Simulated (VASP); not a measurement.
# YSn3 (Fm-3m) in VASP: single point with r2SCAN

Aim: the single point of YSn3 with r2SCAN.

Everything below comes from runs of VASP 6.6.1. Logs are shortened: lines on timing, memory, paths and dates and some standing lists are left out, and cuts for length are marked.

## 1. The cell of the first run

It takes space group Fm-3m (No. 225, cubic). The conventional cell has a = 7.612 Å, b = 7.612 Å, c = 7.612 Å, α = 90.00°, β = 90.00°, γ = 90.00°. Y (site symmetry m-3m) has 14 Sn at 3.30 to 3.81 Å within 4.3 Å. Sn (site symmetry m-3m) has 8 Sn at 3.30 Å and 6 Y at 3.81 Å within 4.3 Å. Sn (site symmetry -43m) has 4 Y at 3.30 Å and 10 Sn at 3.30 to 3.81 Å within 4.3 Å.

## 2. Single point, r2SCAN

File POSCAR:

```
YSn3
1.0
    0.0000000000      3.8060966786      3.8060966786
    3.8060966786      0.0000000000      3.8060966786
    3.8060966786      3.8060966786      0.0000000000
Y Sn
1 3
Direct
    0.0000000000      0.0000000000      0.0000000000
    0.5000000000      0.5000000000      0.5000000000
    0.2500000000      0.2500000000      0.2500000000
    0.7500000000      0.7500000000      0.7500000000
```

File INCAR.step1:

```
PREC = Accurate ; ENCUT = 520
ISMEAR = -1 ; SIGMA = 0.1
LREAL = False ; LASPH = True
NELM = 80 ; NBANDS = 34
GGA = PE ; ALGO = Normal
EDIFF = 1E-4 ; LWAVE = True
LCHARG = False
```

File INCAR.step2:

```
PREC = Accurate ; ENCUT = 520
EDIFF = 1E-6 ; ISMEAR = -1
SIGMA = 0.1 ; LREAL = False
LASPH = True ; NELM = 80
ALGO = Normal ; ISIF = 2
LWAVE = False ; LCHARG = True
METAGGA = R2SCAN ; LMIXTAU = True
LELF = True ; LVHAR = True
NBANDS = 34 ; ISTART = 1
```

File KPOINTS:

```
Automatic mesh
0
Gamma
  9 9 9
```

Potentials or basis: VASP PAW PBE potentials, release 64 (Y_sv, Sn_d).

Run with:

```
cat potpaw_PBE.64/Y_sv/POTCAR potpaw_PBE.64/Sn_d/POTCAR > POTCAR
cp INCAR.step1 INCAR
mpirun -np 1 vasp_std > vasp.out
cp INCAR.step2 INCAR
mpirun -np 1 vasp_std > vasp.out
```

OUTCAR:

```text
PREC = Accurate
   ENCUT = 520
   EDIFF = 1E-6
   ISMEAR = -1
   LREAL = False
   LASPH = True
   NELM = 80
   ISIF = 2
   METAGGA = R2SCAN
   ISTART = 1

 ion  position               nearest neighbor table
   1  0.000  0.000  0.000-   3 3.30   4 3.30   4 3.30   4 3.30   4 3.30   3 3.30   3 3.30   3 3.30
                             2 3.81   2 3.81   2 3.81   2 3.81   2 3.81   2 3.81
   2  0.500  0.500  0.500-   3 3.30   4 3.30   3 3.30   3 3.30   3 3.30   4 3.30   4 3.30   4 3.30
                             1 3.81   1 3.81   1 3.81   1 3.81   1 3.81   1 3.81
   3  0.250  0.250  0.250-   1 3.30   2 3.30   1 3.30   1 3.30   1 3.30   2 3.30   2 3.30   2 3.30

   4  0.750  0.750  0.750-   1 3.30   2 3.30   2 3.30   2 3.30   2 3.30   1 3.30   1 3.30   1 3.30

  LATTYP: Found a face centered cubic cell.
 ALAT       =     7.6121933572

  Lattice vectors:

 A1 = (   0.0000000000,   3.8060966786,   3.8060966786)
 A2 = (   3.8060966786,   0.0000000000,   3.8060966786)
 A3 = (   3.8060966786,   3.8060966786,   0.0000000000)

Analysis of symmetry for initial positions (statically):
=====================================================================
 Subroutine PRICEL returns:
 Original cell was already a primitive cell.

 Routine SETGRP: Setting up the symmetry group for a
 face centered cubic supercell.

 Subroutine GETGRP returns: Found 48 space group operations
 (whereof 48 operations were pure point group operations)
 out of a pool of 48 trial point group operations.

The static configuration has the point symmetry O_h .

Analysis of symmetry for dynamics (positions and initial velocities):
=====================================================================
 Subroutine PRICEL returns:
 Original cell was already a primitive cell.

 Routine SETGRP: Setting up the symmetry group for a
 face centered cubic supercell.

 Subroutine GETGRP returns: Found 48 space group operations
 (whereof 48 operations were pure point group operations)
 out of a pool of 48 trial point group operations.

The dynamic configuration has the point symmetry O_h .

 Subroutine INISYM returns: Found 48 space group operations
 (whereof 48 operations are pure point group operations),
 and found     1 'primitive' translations

----------------------------------------------------------------------------------------

                                     Primitive cell

  volume of cell :     110.2731

  direct lattice vectors                    reciprocal lattice vectors
     0.000000000  3.806096679  3.806096679    -0.131368182  0.131368182  0.131368182
     3.806096679  0.000000000  3.806096679     0.131368182 -0.131368182  0.131368182
     3.806096679  3.806096679  0.000000000     0.131368182  0.131368182 -0.131368182

  length of vectors
     5.382633543  5.382633543  5.382633543     0.227536365  0.227536365  0.227536365

  position of ions in fractional coordinates (direct lattice)
     0.000000000  0.000000000  0.000000000
     0.500000000  0.500000000  0.500000000
     0.250000000  0.250000000  0.250000000
     0.750000000  0.750000000  0.750000000

  ion indices of the primitive-cell ions
   primitive index   ion index
                 1           1
                 2           2
                 3           3
                 4           4

----------------------------------------------------------------------------------------

 KPOINTS: Automatic mesh

Automatic generation of k-mesh.
 Grid dimensions read from file:
 generate k-points for:    9    9    9

 Generating k-lattice:

  Cartesian coordinates                     Fractional coordinates (reciprocal lattice)
    -0.014596465  0.014596465  0.014596465     0.111111111  0.000000000  0.000000000
     0.014596465 -0.014596465  0.014596465     0.000000000  0.111111111  0.000000000
     0.014596465  0.014596465 -0.014596465     0.000000000  0.000000000  0.111111111

  Length of vectors
     0.025281818  0.025281818  0.025281818

  Shift w.r.t. Gamma in fractional coordinates (k-lattice)
     0.000000000  0.000000000  0.000000000

 Subroutine IBZKPT returns following result:
 ===========================================

 Found     35 irreducible k-points:

 Following reciprocal coordinates:
            Coordinates               Weight
  0.000000  0.000000  0.000000      1.000000
  0.111111  0.000000  0.000000      8.000000
  0.222222  0.000000  0.000000      8.000000
  0.333333  0.000000  0.000000      8.000000
  0.444444  0.000000  0.000000      8.000000
  0.111111  0.111111  0.000000      6.000000
[... 16 lines left out ...]
 -0.333333  0.333333  0.000000     12.000000
  0.444444  0.444444  0.000000      6.000000
 [... further k-points ...]
   k-points           NKPTS =     35   k-points in BZ     NKDIM =     35   number of bands    NBANDS=     34
   number of dos      NEDOS =    301   number of ions     NIONS =      4
   total plane-waves  NPLWV =  64000
   dimension x,y,z NGX =    40 NGY =   40 NGZ =   40
   dimension x,y,z NGXF=    80 NGYF=   80 NGZF=   80
   ions per type =               1   3
   NGX,Y,Z   is equivalent  to a cutoff of  12.35, 12.35, 12.35 a.u.
   NGXF,Y,Z  is equivalent  to a cutoff of  24.71, 24.71, 24.71 a.u.
 SYSTEM =  unknown system
   PREC   = accura    normal or accurate (medium, high low for compatibility)
   ISTART =      1    job   : 0-new  1-cont  2-samecut
   ICHARG =      0    charge: 1-file 2-atom 10-const
   ISPIN  =      1    spin polarized calculation?
   LNONCOLLINEAR =      F non collinear calculations
   LSORBIT =      F    spin-orbit coupling
   LASPH  =      T    aspherical Exc in radial PAW
   ENCUT  =  520.0 eV  38.22 Ry    6.18 a.u.  10.01 10.01 10.01*2*pi/ulx,y,z
   NELM   =     80;   NELMIN=  2; NELMDL=  0     # of ELM steps
   EDIFF  = 0.1E-05   stopping-criterion for ELM
   LREAL  =      F    real-space projection
   EDIFFG = 0.1E-04   stopping-criterion for IOM
   NSW    =      0    number of steps for IOM
   IBRION =     -1    ionic relax: 0-MD 1-quasi-New 2-CG
   NFREE  =      0    steps in history (QN), initial steepest desc. (CG)
   ISIF   =      2    stress and relaxation
   ISYM   =      2    0-nonsym 1-usesym 2-fastsym
   POTIM  = 0.5000    time-step for ionic-motion
   TEBEG  =    0.0;   TEEND  =   0.0 temperature during run
   PSTRESS=    0.0 pullay stress
   NELECT =      53.0000    total number of electrons
   NUPDOWN=      -1.0000    fix difference up-down
   EMIN   =  10.00;   EMAX   =-10.00  energy-range for DOS
   EFERMI =   0.00;   METHOD = LEGACY
   ISMEAR =    -1;   SIGMA  =   0.10  broadening in eV -4-tet -1-fermi 0-gaus
   EFERMI_NEDOS =   21; number of points for ismear=-14 and -15
   IALGO  =     38    algorithm
   IMIX   =      4    mixing-type and parameters
     AMIX     =   0.40;   BMIX     =  1.00
     AMIX_MAG =   1.60;   BMIX_MAG =  1.00
  volume/ion in A,a.u.               =      27.57       186.04
  Fermi-wavevector in a.u.,A,eV,Ry     =   1.282361  2.423311 22.374097  1.644450
  Thomas-Fermi vector in A             =   2.414677
   LORBIT       =      0    0 simple, 1 ext, 2 COOP (PROOUT), +10 PAW based schemes
   METAGGA = R2SCAN    functional components
   LHFCALC =     F    Hartree Fock is set to
   AEXX    =    0.0000 exact exchange contribution
   IVDW    =     0    specifies the selected vdW correction
   LEPSILON=     F    determine dielectric tensor
   LRPA    =     F    only Hartree local field effects (RPA)
 non-spin polarized calculation
  energy-cutoff  :      520.00
  volume of cell :      110.27
 maximum number of plane-waves:      2986
   NGX = 21   NGY = 21   NGZ = 21

 number of electron      52.9999977 magnetization

 Free energy of the ion-electron system (eV)
  ---------------------------------------------------
  ext. energy  EPLUGINS =         0.00000000
  ---------------------------------------------------
  free energy    TOTEN  =       -94.99199746 eV

  energy without entropy =      -94.90859055  energy(sigma->0) =      -94.95029401

 E-fermi :   7.1105     XC(G=0): -11.1079

 val. band max:        7.0860105670   @ k =  -0.3333   0.1111   0.0000
 cond. band min:       7.1391814377   @ k =   0.3333   0.1111   0.0000
 fundamental gap:      0.0531708707
 Fermi energy:         7.1105021062

 k-point     1 :       0.0000    0.0000    0.0000
  band No.  band energies     occupation
      1     -37.9598      2.00000
      2     -17.2952      2.00000
      3     -17.2952      2.00000
      4     -17.2952      2.00000
      5     -15.0660      2.00000
      6     -15.0660      2.00000
[... 26 lines left out ...]
     33       9.1869      0.00000
     34      12.0839      0.00000

 k-point     2 :       0.1111    0.0000    0.0000
  band No.  band energies     occupation
      1     -37.9597      2.00000
      2     -17.2954      2.00000
      3     -17.2952      2.00000
      4     -17.2952      2.00000
      5     -15.0669      2.00000
      6     -15.0669      2.00000
[... 26 lines left out ...]
     33       9.1327      0.00000
     34      12.1422      0.00000

 k-point     3 :       0.2222    0.0000    0.0000
  band No.  band energies     occupation
      1     -37.9597      2.00000
      2     -17.2958      2.00000
      3     -17.2952      2.00000
      4     -17.2952      2.00000
      5     -15.0693      2.00000
      6     -15.0693      2.00000
[... 26 lines left out ...]
     33       9.3140      0.00000
     34      12.3266      0.00000

 k-point     4 :       0.3333    0.0000    0.0000
  band No.  band energies     occupation
      1     -37.9596      2.00000
      2     -17.2962      2.00000
      3     -17.2952      2.00000
      4     -17.2952      2.00000
      5     -15.0721      2.00000
      6     -15.0721      2.00000
[... 26 lines left out ...]
     33      10.1564      0.00000
     34      12.3334      0.00000

 k-point     5 :       0.4444    0.0000    0.0000
  band No.  band energies     occupation
      1     -37.9596      2.00000
      2     -17.2965      2.00000
      3     -17.2952      2.00000
      4     -17.2952      2.00000
      5     -15.0739      2.00000
      6     -15.0739      2.00000
[... 621 lines left out ...]
 k-point    22 :      -0.4444    0.3333    0.0000
  band No.  band energies     occupation
      1     -37.9595      2.00000
      2     -17.2964      2.00000
      3     -17.2942      2.00000
      4     -17.2939      2.00000
      5     -15.0779      2.00000
      6     -15.0743      2.00000
[... 26 lines left out ...]
     33      11.1945      0.00000
     34      11.6240      0.00000

 k-point    23 :      -0.3333    0.3333    0.0000
  band No.  band energies     occupation
      1     -37.9595      2.00000
      2     -17.2956      2.00000
      3     -17.2950      2.00000
      4     -17.2944      2.00000
      5     -15.0769      2.00000
      6     -15.0705      2.00000
[... 26 lines left out ...]
     33      11.4224      0.00000
     34      11.6416      0.00000

 k-point    24 :       0.4444    0.4444    0.0000
  band No.  band energies     occupation
      1     -37.9595      2.00000
      2     -17.2973      2.00000
      3     -17.2933      2.00000
      4     -17.2933      2.00000
      5     -15.0787      2.00000
      6     -15.0787      2.00000
[... 26 lines left out ...]
     33      10.5778      0.00000
     34      11.2246      0.00000

 [... further k-points ...]
[... 5 lines left out ...]
  --------------------------------------------------------------------------------------
  -------------------------------------------------------------------------------------
  Total       -0.0020506     -0.0020506     -0.0020506     -0.0000000      0.0000000      0.0000000
  in kB       -0.0297930     -0.0297930     -0.0297930     -0.0000000      0.0000000      0.0000000
  external PRESSURE =      -0.0297930 kB  Pullay stress =       0.0000000 kB

 VOLUME and BASIS-vectors are now :
 -----------------------------------------------------------------------------
  energy-cutoff  :      520.00
  volume of cell :      110.27
      direct lattice vectors                 reciprocal lattice vectors
     0.000000000  3.806096679  3.806096679    -0.131368182  0.131368182  0.131368182
     3.806096679  0.000000000  3.806096679     0.131368182 -0.131368182  0.131368182
     3.806096679  3.806096679  0.000000000     0.131368182  0.131368182 -0.131368182

 POSITION                                       TOTAL-FORCE (eV/Angst)
 -----------------------------------------------------------------------------------
      0.00000      0.00000      0.00000        -0.000000      0.000000     -0.000000
      3.80610      3.80610      3.80610        -0.000000      0.000000     -0.000000
      1.90305      1.90305      1.90305         0.000000      0.000000      0.000000
      5.70915      5.70915      5.70915        -0.000000     -0.000000     -0.000000
 -----------------------------------------------------------------------------------
    total drift:                               -0.000000     -0.000000      0.000000

  FREE ENERGIE OF THE ION-ELECTRON SYSTEM (eV)
  ---------------------------------------------------
  free  energy   TOTEN  =       -94.9919974605 eV

  energy  without entropy=      -94.9085905526  energy(sigma->0) =      -94.95029401
```

Run time: 5.2 min. Hardware: 1 thread of Intel Xeon Platinum 8488C (Sapphire Rapids), shared host; peak memory 0.34 GiB.

Results:

* Free energy: -94.9920 eV
* Pressure: 0.0 GPa
* Band gap on the k mesh: zero (an odd number of electrons rules out a gap without spin polarisation)

Caveat: the PAW data sets were made with another functional, which shifts forces and pressure a little; spin-orbit coupling is left out, which moves the levels of the heavy elements.
